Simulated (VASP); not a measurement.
# Bare and screened response of an Fe d shell in Fe₂As, and the Hubbard U that follows

Fe₂As is a metallic antiferromagnet, and anyone who wants to add a Hubbard correction to its Fe d shells needs a value of U that belongs to this compound. I want to get it by hand from the shell's response to a small potential shift on one Fe atom, and to see how firmly the data hold it. I keep back the occupations at one further shift as a test of the straight lines.

## From a constrained shell to U

Let E(n) be the lowest energy of the crystal when the d shell of one Fe atom is held at occupation n. A shift α, counted positive when it attracts electrons, is the multiplier of that constraint:

G(α) = minₙ [E(n) − αn]

At the minimum the derivative with respect to n vanishes:

dE/dn = α

I differentiate once more along the solution and define the screened response χ = dn/dα:

d²E/dn² = dα/dn = 1/χ

Not all of this curvature is interaction. Independent electrons also resist a change of n, because the shell must rehybridise with its neighbours. To isolate that part I freeze the density, and with it the Hartree and exchange-correlation potential. The same steps then give the curvature 1/χ₀, where χ₀ is the bare response.

The remainder is the curvature that U must cancel. Calling it spurious rests on the view that the exact energy of a shell exchanging electrons with a reservoir runs straight between integer occupations. That is a good picture for a weakly coupled shell and a looser one in a metal.

U = 1/χ − 1/χ₀

A feedback argument gives the same result. If δn extra electrons raise the shell's potential by U δn, then

δn = χ₀ (δα − U δn)

and division by χ₀ δn returns 1/χ = 1/χ₀ + U. Without interaction χ = χ₀ and U = 0, as it should be. Both arguments treat the shifted atom alone and neglect the response matrix between sites.

## The slope of a line and its error

For small shifts I take n to be linear in α, with intercept a and slope b, and minimise

Q = Σ (nᵢ − a − bαᵢ)²

Setting ∂Q/∂a = 0 gives

a = n̄ − b ᾱ

With uᵢ = αᵢ − ᾱ and wᵢ = nᵢ − n̄, what is left is Q = Σ (wᵢ − b uᵢ)². Setting ∂Q/∂b = 0 gives

b = Σ uᵢwᵢ / Σ uᵢ² = S_xy / S_xx

If each occupation carries an independent error s, the variance of b is s² Σ uᵢ² / S_xx², so

δb = s / √S_xx

## Frozen density

The occupations are computed with VASP and the PBEsol functional; the starting structure came from the Crystallography Open Database.

| quantity | symbol | value | unit | origin |
| --- | --- | --- | --- | --- |
| withheld shift, counted positive where it draws electrons in | α^* | 0.2 | eV | setting of the series |

Frozen density; u = α less its mean, w = n less its mean; the sums of the last two columns are S_xx and S_xy (computed: VASP 6.6.1, plane waves and PAW, linear-response U, PBEsol):

| row | α (eV) | n | u | w | u² | u·w |
| --- | --- | --- | --- | --- | --- | --- |
| 1 | −0.2 | 6.016 | −0.15 | −0.2298 | 0.022500 | 0.034470 |
| 2 | −0.1 | 6.167 | −0.05 | −0.0788 | 0.002500 | 0.003940 |
| 3 | 0.0 | 6.321 | 0.05 | 0.0752 | 0.002500 | 0.003760 |
| 4 | 0.1 | 6.479 | 0.15 | 0.2332 | 0.022500 | 0.034980 |
| sum | −0.2 | 24.983 |  |  | 0.050000 | 0.077150 |
| mean | −0.05 | 6.2458 |  |  |  |  |

The bare response is

χ₀ = S_xy / S_xx = 0.077150 / 0.050000 = 1.54 eV⁻¹

and the line's occupation at zero shift is

n₀ = 6.2458 − 1.54 × (−0.05) = 6.3228

The computed value there is 6.321, so the line runs slightly high in the middle of the series. The reason is visible in the table: each step of 0.1 eV adds 0.003 to 0.004 electrons more than the one before. The response bends upward.

## Relaxed density

Relaxed density; u = α less its mean, w = n less its mean; the sums of the last two columns are S_xx and S_xy (computed: VASP 6.6.1, plane waves and PAW, linear-response U, PBEsol):

| row | α (eV) | n | u | w | u² | u·w |
| --- | --- | --- | --- | --- | --- | --- |
| 1 | −0.2 | 6.281 | −0.15 | −0.0300 | 0.022500 | 0.004500 |
| 2 | −0.1 | 6.301 | −0.05 | −0.0100 | 0.002500 | 0.000500 |
| 3 | 0.0 | 6.321 | 0.05 | 0.0100 | 0.002500 | 0.000500 |
| 4 | 0.1 | 6.341 | 0.15 | 0.0300 | 0.022500 | 0.004500 |
| sum | −0.2 | 25.244 |  |  | 0.050000 | 0.010000 |
| mean | −0.05 | 6.3110 |  |  |  |  |

χ = 0.010000 / 0.050000 = 0.200 eV⁻¹

n = 6.3110 − 0.200 × (−0.05) = 6.3210 at zero shift

Residuals of the line, n less (intercept + slope × α) (arithmetic):

| α | n | line | residual |
| --- | --- | --- | --- |
| −0.2 | 6.281 | 6.2810 | 0.0000 |
| −0.1 | 6.301 | 6.3010 | 0.0000 |
| 0.0 | 6.321 | 6.3210 | 0.0000 |
| 0.1 | 6.341 | 6.3410 | 0.0000 |

The scatter would normally follow from

s² = Σ rᵢ² / (N − 2), with N = 4

Here the residuals vanish to the last printed digit, which doesn't make the data exact. I put the rounding error in their place. An error spread evenly over a width h has variance h²/12, hence a standard deviation of about 0.3 h. With h = 0.001,

s = 3.0×10⁻⁴

## U and the withheld shift

U = 1/0.200 − 1/1.54 = 4.35 eV

Since the derivative of 1/χ has magnitude 1/χ², the small screened response governs the error:

σ_U = (s / √S_xx) / χ² = (3.0×10⁻⁴ / √0.050000) / 0.200² = 0.034 eV

The screening ratio is

χ₀/χ = 1.54 / 0.200 = 7.70

so only about an eighth of an applied shift survives the rearrangement of the electrons.

For the withheld shift α∗ = 0.2 eV, one step beyond the series, the lines predict

n₀∗ = 6.3228 + 1.54 × 0.2000 = 6.631 (frozen)

n∗ = 6.3210 + 0.200 × 0.2000 = 6.361 (relaxed)

| step | symbol | value | unit |
| --- | --- | --- | --- |
| bare response | χ_0 | 1.54 | 1/eV |
| occupation at zero shift | n_0 | 6.3228 | – |
| screened response | χ | 0.200 | 1/eV |
| occupation at zero shift | n | 6.3210 | – |
| scatter about the line | s | 3.0×10⁻⁴ | – |
| Hubbard U | U | 4.35 | eV |
| standard error of U from the screened slope | σ_U | 0.034 | eV |
| screening ratio | χ_0/χ | 7.70 | – |
| predicted occupation, frozen density | n_0^* | 6.631 | – |
| predicted occupation, relaxed density | n^* | 6.361 | – |

| quantity | model | reference value | unit | model less reference |
| --- | --- | --- | --- | --- |
| occupation at the withheld shift, frozen density | 6.631 | 6.639 (a) | – | −0.0080 |
| the same, relaxed density | 6.361 | 6.362 (a) | – | −0.0010 |
| U, against the same rule on all five shifts | 4.35 | 4.31 (b) | eV | +0.040 (+0.9 %) |

(a) Full calculation of the withheld shift, by VASP 6.6.1, plane waves and PAW, linear-response U, PBEsol.

(b) Full calculation: VASP 6.6.1, plane waves and PAW, linear-response U, PBEsol.

## What the comparison says

The references are calculations at the same level, not measurements. The relaxed prediction agrees with its reference, since rounding of the four points and of the reference can account for one unit in the last digit.

The frozen prediction is low by 0.0080 electrons, which is more than rounding allows. The upward bend explains it. If each step exceeds the one before by d, the occupation contains a term (d/2)k², where k counts steps from the centre of the series. The four fitted points have a mean k² of 5/4, and the withheld point has k² = 25/4. A straight line therefore falls short by (d/2) × 5 = 2.5 d. The table gives d between 0.003 and 0.004, hence a shortfall of 0.008 to 0.01, with the right sign and size.

This bend hardly touches U. Between the ends of the series the local bare slope runs from roughly 1.5 to 1.6 eV⁻¹, which moves U by only about 0.02 eV either way. The five-shift value of U agrees with mine within about one standard error, but it shares four of its five shifts with my fit and tests stability alone.

## How uncertain U really is

The 0.034 eV covers the rounding of the relaxed occupations and nothing else. A change of 10 % in χ would move U by about 0.5 eV, while the same change in χ₀ would move it by less than 0.1 eV. Within the scalar formula the screened response is thus the more sensitive input. Three further limits lie outside the error bar:

- **Periodic images.** The shift acts in every copy of a primitive cell with four Fe atoms, and only the diagonal response is inverted. A converged U needs a larger cell and the matrix between sites. The full calculation shows that the sites are coupled: with the density frozen, the other three Fe shells together give up most of the electrons that the shifted one gains, and with the density relaxed a much smaller part. The scalar formula leaves this out.
- **Magnetic order.** The antiferromagnetic cell of Fe₂As is doubled along c. The six-atom cell can't hold that order, and in the calculation all Fe moments are parallel, so this response belongs to a ferromagnetic state.
- **Sampling.** A 4×4×3 k mesh is sparse for a metal, where the response depends on states near the Fermi level. I haven't sized this effect.

The structure also has two inequivalent Fe sites, and this U belongs to the shifted one. It is tied to the PAW atomic spheres that define n and can't be carried to another definition of the shell. I would use 4.35 eV as the answer for this cell and these projectors, and not as a converged constant of Fe₂As.

## Where the formula holds

- **Shift:** α must stay small enough for n to be linear. The frozen series already bends within 0.2 eV; beyond that, the slope at α = 0 should come from a curved fit or smaller shifts with more digits. If a shift tips the crystal into another magnetic solution, n jumps and no single χ exists.
- **Size:** the cell must be large enough that the shifted atom and its periodic images don't influence one another. Where neighbouring shells respond noticeably, the response matrix between sites has to replace the scalar formula, whatever the size of the cell.
- **Temperature and doping:** the electronic temperature must be low against the energy scale on which the density of states varies. Heating beyond that, or doping that moves the Fermi level, calls for new responses. Near a full or empty shell both responses become small, and U is a poorly determined difference of large numbers.
- **Coupling:** a single static U assumes that screening is fast compared with the motion of the d electrons. Where it isn't, a frequency-dependent interaction and a dynamical treatment of the shell, such as dynamical mean-field theory, take its place.

Measured cost of this study's runs, whether or not they are used above (VASP, Fe2As, 6 atoms, k-mesh 4×4×3, cutoff 350 eV), all on 2 MPI ranks of AMD EPYC 7R43 (Zen 3), shared host:

| run | level | runs | wall time |
| --- | --- | --- | --- |
| SCF | PBEsol, spin-polarised | 1 | 31 s |
| states at fixed density | PBEsol+U, spin-polarised | 4 | 6 to 10 s each |
| SCF | PBEsol+U, spin-polarised | 4 | 16 to 19 s each |

Each time is that of one step. Some steps read the files of earlier runs, which need not all be listed here.
